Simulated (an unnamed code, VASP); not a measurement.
# ZnSe (Stilleite) in two plane-wave programs, part 2 of 2

Wanted: the spread between two codes on one cell, functional and k mesh. The cell is taken from a series of runs on this material, whose earlier steps may have relaxed, scaled, displaced or heated it; both programs get it as it stands.

VASP 6.6.1 and the unnamed code.

So far: The structure; VASP: zone-centre phonons, PBE.

### 3. The unnamed code: zone-centre phonons, PBE

Level of this step: the unnamed code beside VASP: Kohn-Sham DFT, plane waves, PBE (unnamed code).

The unnamed code runs on its PAW soft_1 files.

The same cell, functional and mesh now go to the unnamed code, which takes its cutoff from its data sets.

Input file input.yaml:

```yaml
crystal:
  lattice:
    - [0.0, 2.9236408086, 2.8006116503]
    - [2.9236408086, 0.0, 2.8006116503]
    - [2.9236408086, 2.9236408086, 0.0]
  atoms:
    - { symbol: Zn, position: [0.0, 0.0, 0.0] }
    - { symbol: Se, position: [0.75, 0.75, 0.75] }
kpoints:
  mp_grid: { grid: [12, 12, 12] }
hamiltonian:
  xc: pbe
  pseudopotentials: { kind: paw, paw: { folder: soft_1 } }
scf:
  occupations: { method: fixed }
output:
  eigenvalues: true
phonons:
  method: dfpt
  dielectric: true
  rigid_motions: translations
```

The run is started by

```console
$ dft run input.yaml --threads 4 --pin off --max-ram 10240MiB --backend cpu --events-out ev --progress --plain --runs-dir out
```

Numbers of over 12 decimals in the logs are rounded to 6 here.

The program printed:

```text
Engine: dft, x86_64-unknown-linux-gnu
Pseudopotentials: kind: paw
Pseudopotential: Zn, paw, valence charge 12, recommended cutoff 420 eV (normal), soft_1/Zn.paw
Pseudopotential: Se, paw, valence charge 16, recommended cutoff 420 eV (normal), soft_1/Se.paw
Functional definition: PBE
  parameter kappa = 0.804
  parameter beta = 0.066725
  exchange = pbe_x(kappa = kappa, mu = beta*pi^2/3)
  correlation = pbe_c(beta = beta)
Crystal: 2 atoms, lattice volume = 47.877 Å³
Basis set: ecut = 420 eV, 925 PW (Γ), exchange–correlation on 60×60×60 points (8 copies of the dense FFT grid, shifted against one another)
Bands: 18, of which v1, the nominal top of the filled ones, is band 14 counted from 1 (13 counted from 0)
Symmetry: 8 space group operations
k-points: 868 of 1728 (irreducible under 1 space group operation, time reversal used)
Non-local potential: Zn, projectors of the file, l = 0: 2, l = 1: 2, l = 2: 3, l = 3: 1
Non-local potential: Se, projectors of the file, l = 0: 2, l = 1: 2, l = 2: 3, l = 3: 1
PAW form: soft (Blöchl's): semilocal exchange-correlation on the pseudo side does not see the compensation charge
PAW one-centre angular grid: Zn, 590 points (default); XC on 64 Gauss nodes
PAW one-centre angular grid: Se, 590 points (default); XC on 64 Gauss nodes
Initial density: superposition of atomic densities (chi_scale 0.1, normalization cell, long waves kept (reshape's long-wave potential 0.00 eV rms))
Initial wavefunctions: pseudopotential atomic-orbital guess
Functional: x = pbe(κ = 0.804, μ = 0.219515), c = pbe(β = 0.066725)
SCF iter   1: F=—  HF=-8789.888660 eV  |F-HF|=—  |Δ(HF+E_count)|=         —  Δρ=6.09e-2  dr2=1.09e0  ethr=3.10e-3  ⟨swp⟩=4.2  Hψ=74697  notcnv=0  defer=1480
preconditioner: auto → none  [insulator: Δε(μ)=0.814 eV  Ē_g=12.553 eV  n_scr=14 (ndim 8)  ℏωp=22.8 eV  f_vac=0.075  ε∞_Penn≈4.3]
SCF iter   2: F=—  HF=-8789.635350 eV  |F-HF|=—  |Δ(HF+E_count)|=   2.53e-1  Δρ=2.50e-2  dr2=2.06e-1  ethr=3.10e-3  ⟨swp⟩=3.0  Hψ=34502  notcnv=0  defer=1697
SCF iter   3: F=—  HF=-8789.545439 eV  |F-HF|=—  |Δ(HF+E_count)|=   8.99e-2  Δρ=1.19e-2  dr2=3.60e-2  ethr=7.37e-4  ⟨swp⟩=2.0  Hψ=31318  notcnv=0  defer=1686
SCF iter   4: F=—  HF=-8789.540105 eV  |F-HF|=—  |Δ(HF+E_count)|=   5.33e-3  Δρ=2.81e-3  dr2=2.24e-3  ethr=1.29e-4  ⟨swp⟩=2.0  Hψ=31298  notcnv=0  defer=1686
SCF iter   5: F=—  HF=-8789.540282 eV  |F-HF|=—  |Δ(HF+E_count)|=   1.77e-4  Δρ=1.07e-3  dr2=3.46e-4  ethr=8.01e-6  ⟨swp⟩=2.0  Hψ=25268  notcnv=0  defer=1730
SCF iter   6: F=—  HF=-8789.540387 eV  |F-HF|=—  |Δ(HF+E_count)|=   1.05e-4  Δρ=7.43e-5  dr2=2.01e-6  ethr=1.24e-6  ⟨swp⟩=2.3  Hψ=26148  notcnv=0  defer=1736
SCF iter   7: F=—  HF=-8789.540387 eV  |F-HF|=—  |Δ(HF+E_count)|=   3.34e-7  Δρ=3.08e-5  dr2=3.75e-7  ethr=7.16e-9  ⟨swp⟩=2.0  Hψ=27776  notcnv=0  defer=12
SCF iter   8: F=—  HF=-8789.540387 eV  |F-HF|=—  |Δ(HF+E_count)|=   7.82e-8  Δρ=9.60e-6  dr2=2.35e-8  ethr=1.34e-9  ⟨swp⟩=2.0  Hψ=22568  notcnv=0  defer=24
SCF iter   9: F=—  HF=-8789.540387 eV  |F-HF|=—  |Δ(HF+E_count)|=   2.60e-9  Δρ=8.65e-7  dr2=2.03e-10  ethr=8.41e-11  ⟨swp⟩=2.0  Hψ=21798  notcnv=0  defer=24
SCF iter  10: F=-8789.540387 eV  HF=-8789.540387 eV  |F-HF|=1.82e-12  |Δ(HF+E_count)|=  6.91e-11  Δρ=5.46e-8  dr2=1.00e-12  ethr=1.00e-12  ⟨swp⟩=8.2  Hψ=95437  notcnv=0
SCF 1 converged in 10 iterations: F = -8789.540387 eV  dr2 = 1.00e-12
  greatest PAW one-centre occupation: 1.000 electrons in one spin orbital (limit 2), on the Se atom at site 1 (counted from 0), in its partial waves of l = 2
NSCF: frozen V_eff on 3 k-points
DFPT response loops at Γ: preconditioner auto → none (the input reference at scf.mixing.eps_inf says where Resta's filter doesn't serve); β = 0.50; Broyden in place of MSR1
── the response to a field inside a basis, on 14×14×14 k-points: an SCF that follows is theirs, and a resumed run solves both again ──
Bands: 15, of which v1, the nominal top of the filled ones, is band 14 counted from 1 (13 counted from 0)
k-points: 735
Initial density: handed on by an earlier stage of this run
Initial wavefunctions: pseudopotential atomic-orbital guess (no wavefunctions were taken with the density)
Eigensolver: Dense (735 Hₖ)
SCF iter   1: F=—  HF=-8789.539758 eV  |F-HF|=—  |Δ(HF+E_count)|=         —  Δρ=2.40e-4  dr2=9.79e-6  ethr=1.00e-1
preconditioner: auto → none  [insulator: Δε(μ)=1.073 eV  Ē_g=9.239 eV  n_scr=14 (ndim 8)  ℏωp=22.8 eV  f_vac=0.132  ε∞_Penn≈7.1]
SCF iter   2: F=—  HF=-8789.539756 eV  |F-HF|=—  |Δ(HF+E_count)|=   1.77e-6  Δρ=2.72e-4  dr2=1.51e-5  ethr=3.50e-8
SCF iter   3: F=—  HF=-8789.539764 eV  |F-HF|=—  |Δ(HF+E_count)|=   8.00e-6  Δρ=2.41e-4  dr2=1.63e-5  ethr=3.50e-8
SCF iter   4: F=-8789.539756 eV  HF=-8789.539756 eV  |F-HF|=2.21e-8  |Δ(HF+E_count)|=   8.12e-6  Δρ=1.36e-5  dr2=4.68e-8  ethr=3.50e-8
SCF 1 converged in 4 iterations: F = -8789.539756 eV  dr2 = 4.68e-8
DFPT response loops at Γ: mixed as the last ones told, above
WARN: field response: ε∞ stands inside a basis, on 14×14×14 points; the force constants stand on the 12×12×12 k-mesh, whose period is 11.71 times the interband length at k = (0.0000, 0.0000, 0.0000), direct gap 0.987 eV, under 14: take them and everything formed from them as unconverged, and compare with a denser kpoints.mp_grid
SCF converged after 10 iterations
Free energy (F): -8789.540387 eV
Harris-Foulkes:  -8789.540387 eV  (|F-HF|=1.82e-12)
Internal energy: -8789.540387 eV  (E = F + TS)
E sigma→0 (E₀):  -8789.540387 eV
Fermi energy:    5.968652 eV
--- Per-component energies (eV) ---
  E_band       = -402.944085
  E_kinetic    = 256.902525
  E_local      = -4914.253320  (includes V_loc(G=0)·N_el)
  E_nonlocal   = 466.405551
  E_hartree    = 2268.809148
  E_xc         = -162.889522
  E_vxc        = -140.526843  (∫ρ·V_xc dr)
  E_paw        = -4028.389336  (= ΣΔE_a)
  E_vpaw       = -609.089717  (= ΣTr[D̂ρ^β])
  E_aug_tail   = -0.000595  (compensation charges beyond the density's cutoff)
  E_ewald      = -2676.124838
  E_smearing   = -0.000000  (= −TS)
  E_closure    = 0.000000  (closes the sum)
  Σ components = -8789.540387   (vs F -8789.540387, Δ=0.00e0)
--- Band table (eV; the first three rows and the last of 868) ---
  k-point 0: bands = [... 10 lower, -0.1665, 5.8297, 5.8297, 5.9687, 6.9562, 11.6949, 11.7169, 11.7169]
  k-point 1: bands = [... 10 lower, -0.1675, 5.1328, 5.7598, 5.8669, 7.5792, 11.6063, 11.8250, 11.8367]
  k-point 2: bands = [... 10 lower, -0.1693, 4.0314, 5.5808, 5.7134, 8.2457, 11.6582, 12.0629, 12.1404]
  k-point 867: bands = [... 10 lower, -0.0283, 0.9725, 4.9687, 5.1948, 8.3121, 12.1179, 12.4588, 14.3011]
--- Phonons (Γ-DFPT): 4 representative perturbations + reference, on 868 of 1728 k-points (Σ response iterations 12) ---
  k mesh reduced under 1 symmetry operation, with k and −k counted as one. Each operation leaves every solved perturbation unchanged. A smaller set is not considered because the run solves the response to a homogeneous field
  ASR residual: 3.904e-5 → 0.000e0 eV/Å²; symmetrization residual: 6.489e-6 eV/Å²
  ASR residual per site (eV/Å²): 5.51e-6 3.90e-5
  Γ frequencies (cm⁻¹): 0.00 0.00 0.00 187.60 189.01 189.01
  ε∞ (high-frequency dielectric tensor):
        7.496994     0.000000     0.000000
        0.000000     7.496994     0.000000
        0.000000     0.000000     7.357442
  ε⁰ (static dielectric tensor: ions relaxed, cell fixed):
       11.309662    -0.000000    -0.000000
       -0.000000    11.309662     0.000000
       -0.000000     0.000000    10.736413
  ε⁰ − ε∞ (ionic part):
        3.812667    -0.000000    -0.000000
       -0.000000     3.812667     0.000000
       -0.000000     0.000000     3.378971
  softest optical mode at Γ: 187.60 cm⁻¹; the repairs (sum rule, projections) moved no ω² at Γ by more than (0.54 cm⁻¹)²
  Born effective charges Z* (e; rows j = field, columns β = displacement):
    site 0:
         2.17726   -0.00000   -0.00000
         0.00000    2.17726    0.00000
        -0.00000    0.00000    2.03432
    site 1:
        -2.17726    0.00000    0.00000
        -0.00000   -2.17726   -0.00000
         0.00000   -0.00000   -2.03432
  Z* charge neutrality: 7.128e-4 e pre-enforcement
  solved inside a basis spanned on kpoints, on 14×14×14 k-points transformed towards the longest dipole: ε∞ is read to err by 2.0e-2, Z* by 1.7e-2 e (field_mesh: kpoints solves on kpoints); Z* is corrected for what the basis lacks
  optical modes at Γ without the LO–TO term, one row a degenerate level:
      ω (cm⁻¹)  modes    IR ((D/Å)²/amu)
        187.60      1             2.6694
        189.01      2             6.1153
  optical modes at Γ + LO–TO along q̂ = [1.0000, 0.0000, 0.0000]:
      ω (cm⁻¹)  modes    IR ((D/Å)²/amu)
        187.60      1             2.6694
        189.01      1             3.0577
        232.15      1             3.0577
  optical modes at Γ + LO–TO along q̂ = [0.0000, 1.0000, 0.0000]:
      ω (cm⁻¹)  modes    IR ((D/Å)²/amu)
        187.60      1             2.6694
        189.01      1             3.0577
        232.15      1             3.0577
  optical modes at Γ + LO–TO along q̂ = [0.0000, 0.0000, 1.0000]:
      ω (cm⁻¹)  modes    IR ((D/Å)²/amu)
        189.01      2             6.1153
        226.62      1             2.6694
```

It took 6.2 min on 4 threads of AMD EPYC (Zen 3), shared host; peak memory 3.5 GiB.

### 4. Differences

Known differences besides the potentials themselves: fixed occupations in the unnamed code, narrow Gaussian smearing in VASP; VASP's response is taken on the typed mesh, the unnamed code refines its own for the field response alone; the data sets hold 28 valence electrons in the unnamed code (on its PAW soft_1 files) and 18 in VASP; the cutoff is 420 eV in the unnamed code and 500 eV in VASP. Total energies have different zeros and are not compared.

Both answers:

| quantity | unnamed code | VASP | difference |
| --- | --- | --- | --- |
| ε∞ xx | 7.50 | 7.60 | -1.32 % |
| ε∞ yy | 7.50 | 7.60 | -1.32 % |
| ε∞ zz | 7.36 | 7.52 | -2.21 % |
| Born charge of Zn1 (mean of the diagonal) (e) | 2.13 | 2.14 | -0.01 |
| Born charge of Se2 (mean of the diagonal) (e) | -2.13 | -2.14 | +0.01 |
| optical mode 1 (cm⁻¹) | 187.6 | 190.2 | -1.37 % |
| optical mode 2 to 3 (cm⁻¹) | 189.0 | 191.0 | -1.06 % |

Modes are paired by rising frequency, not by their patterns, so a pair may set unlike modes beside each other; they are those without the splitting of longitudinal modes.

### 5. Results

```yaml
r_m_s_difference_of_the_optical_zone_centre_modes_each_program_s_sorted_by_frequency_zone_centre_phonons_pbe: 2.2 cm⁻¹
difference_in_eps_infinity_zz_zone_centre_phonons_pbe: -2.2 %
```

What this shows: The r.m.s. difference of the optical zone-centre modes, each program's sorted by frequency is 2.2 cm⁻¹ (zone-centre phonons, PBE). The data sets hold unlike numbers of valence electrons (28 in the unnamed code and 18 in VASP), so part of the differences may come from the potentials. Among the rows given in per cent, the largest difference of the zone-centre phonons, PBE pair is in ε∞ zz, -2.2 %. Such differences can come from data sets, numerical settings and the points named under the comparisons, not from the functional's error against experiment.

[Lines on the potential files, build, host, timing and source positions are cut from VASP's logs without a mark.]

[Logs are printed without paths, hosts, clocks, repeated set-up lines and the standing remarks that a program may print on its own settings, such as how far it seeks lower states.]

[Hosts, paths, dates, database ids (printed as entryN), source tags and the programs' standing remarks are cut or masked in the printed files.]

[VASP runs that did not converge can be left out without a line of their own.]
